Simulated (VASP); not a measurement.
# LaGa2Rh3 (P6/mmm) in VASP: single point with r2SCAN

Aim: the single point of LaGa2Rh3 with r2SCAN.

Program: VASP 6.6.1. These are calculated values, not measurements. Logs are shortened: lines on timing, memory, paths and dates and some standing lists are left out, and cuts for length are marked.

**1. The cell of the first run**

The structure is hexagonal, space group P6/mmm (No. 191). Conventional cell: a = 5.677 Å, b = 5.677 Å, c = 3.769 Å, α = 90.00°, β = 90.00°, γ = 120.00°. Within 4.3 Å of La (site symmetry 6/mmm) lie 6 Ga at 3.28 Å and 12 Rh at 3.41 Å and 2 La at 3.77 Å. Within 3.3 Å of Ga (site symmetry -6m2) lie 6 Rh at 2.50 Å and 3 Ga at 3.28 Å and 3 La at 3.28 Å. Within 3.5 Å of Rh (site symmetry mmm) lie 4 Ga at 2.50 Å and 4 Rh at 2.84 Å and 4 La at 3.41 Å.

**2. Single point, r2SCAN**

File POSCAR:

```
LaGa2Rh3
1.0
    5.6767573599      0.0000000000      0.0000000000
   -2.8383786800      4.9162160848      0.0000000000
    0.0000000000      0.0000000000      3.7687267000
La Ga Rh
1 2 3
Direct
    0.0000000000      0.0000000000      0.0000000000
    0.6666666667      0.3333333333      0.0000000000
    0.3333333333      0.6666666667      0.0000000000
    0.0000000000      0.5000000000      0.5000000000
    0.5000000000      0.5000000000      0.5000000000
    0.5000000000      0.0000000000      0.5000000000
```

File INCAR.step1:

```
ALGO = Normal
EDIFF = 1E-4
ENCUT = 520
GGA = PE
ISMEAR = -1
LASPH = T
LCHARG = F
LREAL = F
LWAVE = T
NBANDS = 50
NELM = 100
PREC = Accurate
SIGMA = 0.03
```

File INCAR.step2:

```
ALGO = Normal
EDIFF = 1E-7
ENCUT = 520
ISIF = 2
ISMEAR = -1
ISTART = 1
LASPH = T
LCHARG = F
LMIXTAU = T
LREAL = F
LWAVE = F
METAGGA = R2SCAN
NBANDS = 50
NELM = 100
PREC = Accurate
SIGMA = 0.03
```

File KPOINTS:

```
k-points
0
Gamma
  7 7 9
```

Potentials or basis: VASP PAW PBE potentials, release 64 (La, Ga_d, Rh_pv).

The run is started by

```
> cat potpaw_PBE.64/La/POTCAR potpaw_PBE.64/Ga_d/POTCAR potpaw_PBE.64/Rh_pv/POTCAR > POTCAR
> cp INCAR.step1 INCAR
> mpirun -np 1 vasp_std > vasp.out
> cp INCAR.step2 INCAR
> mpirun -np 1 vasp_std > vasp.out
```

OUTCAR:

```text
EDIFF = 1E-7
   ENCUT = 520
   ISIF = 2
   ISMEAR = -1
   ISTART = 1
   LASPH = T
   LREAL = F
   METAGGA = R2SCAN
   NELM = 100
   PREC = Accurate

 ion  position               nearest neighbor table
   1  0.000  0.000  0.000-   2 3.28   3 3.28   2 3.28   3 3.28   2 3.28   3 3.28   5 3.41   5 3.41
                             5 3.41   5 3.41   6 3.41   6 3.41   6 3.41   6 3.41   4 3.41   4 3.41
   2  0.667  0.333  0.000-   4 2.50   4 2.50   6 2.50   6 2.50   5 2.50   5 2.50   1 3.28   1 3.28
                             1 3.28
   3  0.333  0.667  0.000-   4 2.50   4 2.50   6 2.50   6 2.50   5 2.50   5 2.50   1 3.28   1 3.28
                             1 3.28
   4  0.000  0.500  0.500-   2 2.50   3 2.50   2 2.50   3 2.50   6 2.84   6 2.84   5 2.84   5 2.84
                             1 3.41   1 3.41   1 3.41   1 3.41
   5  0.500  0.500  0.500-   2 2.50   3 2.50   2 2.50   3 2.50   4 2.84   4 2.84   6 2.84   6 2.84
                             1 3.41   1 3.41   1 3.41   1 3.41
   6  0.500  0.000  0.500-   2 2.50   3 2.50   2 2.50   3 2.50   4 2.84   4 2.84   5 2.84   5 2.84
                             1 3.41   1 3.41   1 3.41   1 3.41

  LATTYP: Found a hexagonal cell.
 ALAT       =     5.6767573599
 C/A-ratio  =     0.6638872266

  Lattice vectors:

 A1 = (   5.6767573599,   0.0000000000,   0.0000000000)
 A2 = (  -2.8383786800,   4.9162160848,   0.0000000000)
 A3 = (   0.0000000000,   0.0000000000,   3.7687267000)

Analysis of symmetry for initial positions (statically):
=====================================================================
 Subroutine PRICEL returns:
 Original cell was already a primitive cell.

 Routine SETGRP: Setting up the symmetry group for a
 hexagonal supercell.

 Subroutine GETGRP returns: Found 24 space group operations
 (whereof 24 operations were pure point group operations)
 out of a pool of 24 trial point group operations.

The static configuration has the point symmetry D_6h.

Analysis of symmetry for dynamics (positions and initial velocities):
=====================================================================
 Subroutine PRICEL returns:
 Original cell was already a primitive cell.

 Routine SETGRP: Setting up the symmetry group for a
 hexagonal supercell.

 Subroutine GETGRP returns: Found 24 space group operations
 (whereof 24 operations were pure point group operations)
 out of a pool of 24 trial point group operations.

The dynamic configuration has the point symmetry D_6h.

 Subroutine INISYM returns: Found 24 space group operations
 (whereof 24 operations are pure point group operations),
 and found     1 'primitive' translations

[... 108 lines left out ...]
   ISIF   =      2    stress and relaxation
   ISYM   =      2    0-nonsym 1-usesym 2-fastsym
   POTIM  = 0.5000    time-step for ionic-motion
   TEBEG  =    0.0;   TEEND  =   0.0 temperature during run
   PSTRESS=    0.0 pullay stress
   NELECT =      82.0000    total number of electrons
   NUPDOWN=      -1.0000    fix difference up-down
   EMIN   =  10.00;   EMAX   =-10.00  energy-range for DOS
   EFERMI =   0.00;   METHOD = LEGACY
   ISMEAR =    -1;   SIGMA  =   0.03  broadening in eV -4-tet -1-fermi 0-gaus
   EFERMI_NEDOS =   21; number of points for ismear=-14 and -15
   IALGO  =     38    algorithm
   IMIX   =      4    mixing-type and parameters
     AMIX     =   0.40;   BMIX     =  1.00
     AMIX_MAG =   1.60;   BMIX_MAG =  1.00
  volume/ion in A,a.u.               =      17.53       118.30
  Fermi-wavevector in a.u.,A,eV,Ry     =   1.506737  2.847320 30.888716  2.270257
  Thomas-Fermi vector in A             =   2.617415
   LORBIT       =      0    0 simple, 1 ext, 2 COOP (PROOUT), +10 PAW based schemes
   METAGGA = R2SCAN    functional components
   LHFCALC =     F    Hartree Fock is set to
   AEXX    =    0.0000 exact exchange contribution
   IVDW    =     0    specifies the selected vdW correction
   LEPSILON=     F    determine dielectric tensor
   LRPA    =     F    only Hartree local field effects (RPA)
 non-spin polarized calculation
  energy-cutoff  :      520.00
  volume of cell :      105.18
 maximum number of plane-waves:      2851
 NGX is ok and might be reduce to    42
   NGX = 21   NGY = 21   NGZ = 15

 number of electron      82.0000009 magnetization

 Free energy of the ion-electron system (eV)
  ---------------------------------------------------
  ext. energy  EPLUGINS =         0.00000000
  ---------------------------------------------------
  free energy    TOTEN  =      -130.32181324 eV

  energy without entropy =     -130.31066896  energy(sigma->0) =     -130.31624110

 E-fermi :   9.1715     XC(G=0): -13.1722

 val. band max:        9.1579229502   @ k =   0.1429   0.1429   0.1111
 cond. band min:       9.1877074448   @ k =   0.1429   0.1429   0.2222
 fundamental gap:      0.0297844947
 Fermi energy:         9.1715153375

 k-point     1 :       0.0000    0.0000    0.0000
  band No.  band energies     occupation
      1     -38.4649      2.00000
      2     -38.2313      2.00000
      3     -38.2068      2.00000
      4     -38.2068      2.00000
      5     -38.1913      2.00000
      6     -38.1913      2.00000
[... 1261 lines left out ...]
     49      11.8201      0.00000
     50      11.8591      0.00000

 [... further k-points ...]

------------------------ aborting loop because EDIFF is reached ----------------------------------------

  FORCE on cell =-STRESS in cart. coord.  units (eV):
  Direction    XX          YY          ZZ          XY          YZ          ZX
  --------------------------------------------------------------------------------------
  -------------------------------------------------------------------------------------
  Total       -0.5711789     -0.5711789      1.2828440      0.0000000      0.0000000      0.0000000
  in kB       -8.7007521     -8.7007521     19.5415270      0.0000000      0.0000000      0.0000000
  external PRESSURE =       0.7133410 kB  Pullay stress =       0.0000000 kB

 VOLUME and BASIS-vectors are now :
 -----------------------------------------------------------------------------
  energy-cutoff  :      520.00
  volume of cell :      105.18
      direct lattice vectors                 reciprocal lattice vectors
     5.676757360  0.000000000  0.000000000     0.176156904  0.101704236  0.000000000
    -2.838378680  4.916216085  0.000000000     0.000000000  0.203408472  0.000000000
     0.000000000  0.000000000  3.768726700     0.000000000  0.000000000  0.265341607

 POSITION                                       TOTAL-FORCE (eV/Angst)
 -----------------------------------------------------------------------------------
      0.00000      0.00000      0.00000         0.000000      0.000000      0.000000
      2.83838      1.63874      0.00000        -0.000000      0.000000      0.000000
     -0.00000      3.27748      0.00000         0.000000     -0.000000     -0.000000
     -1.41919      2.45811      1.88436         0.000000      0.000000      0.000000
      1.41919      2.45811      1.88436         0.000000      0.000000      0.000000
      2.83838      0.00000      1.88436         0.000000      0.000000      0.000000
 -----------------------------------------------------------------------------------
    total drift:                               -0.000000      0.000000      0.000000

  FREE ENERGIE OF THE ION-ELECTRON SYSTEM (eV)
  ---------------------------------------------------
  free  energy   TOTEN  =      -130.3218132443 eV

  energy  without entropy=     -130.3106689622  energy(sigma->0) =     -130.31624110
```

OSZICAR.step1:

```text
N       E                     dE             d eps       ncg     rms          rms(c)
DAV:   1     0.101266932858E+04    0.10127E+04   -0.40120E+04  4818   0.285E+03
DAV:   2     0.127643724383E+03   -0.88503E+03   -0.84014E+03  4136   0.699E+02
DAV:   3    -0.165856875891E+02   -0.14423E+03   -0.13104E+03  4302   0.227E+02
DAV:   4    -0.368712238009E+02   -0.20286E+02   -0.18673E+02  6714   0.705E+01
DAV:   5    -0.383609576707E+02   -0.14897E+01   -0.14275E+01  6900   0.169E+01    0.142E+01
DAV:   6    -0.380070584722E+02    0.35390E+00   -0.14859E+01  5362   0.192E+01    0.615E+00
DAV:   7    -0.372911692038E+02    0.71589E+00   -0.42257E+00  5888   0.118E+01    0.395E+00
DAV:   8    -0.372473448548E+02    0.43824E-01   -0.59542E-01  6390   0.397E+00    0.939E-01
DAV:   9    -0.372358083236E+02    0.11537E-01   -0.69894E-02  6528   0.187E+00    0.343E-01
DAV:  10    -0.372365571056E+02   -0.74878E-03   -0.53803E-03  6600   0.438E-01    0.123E-01
DAV:  11    -0.372366408499E+02   -0.83744E-04   -0.53340E-04  4734   0.156E-01
   1 F= -.37236641E+02 E0= -.37230665E+02  d E =-.119525E-01
```

Wall time 11 min (1 thread of AMD EPYC 9R45 (Zen 5), shared host); peak memory 0.34 GiB.

What came out:

| Quantity | Value |
| --- | --- |
| Free energy | -130.3218 eV |
| Pressure | 0.1 GPa |
| Band gap on the k mesh | zero (bands 41 and 42 overlap by 1.61 eV) |

Levels at points of the mesh, in eV from the Fermi level:
| k point | band 37 | band 38 | band 39 | band 40 | band 41 | band 42 | band 43 | band 44 | band 45 | band 46 |
| --- | --- | --- | --- | --- | --- | --- | --- | --- | --- | --- |
| (0.00, 0.00, 0.00) | -0.95 | -0.95 | -0.86 | 0.84 | 1.00 | 1.00 | 1.39 | 1.71 | 2.14 | 2.14 |

Caveat: the PAW data sets were made with another functional, which shifts forces and pressure a little; spin-orbit coupling is left out, which moves the levels of the heavy elements.

The gap in the log of VASP goes by the Fermi energy; the results here count the filled bands.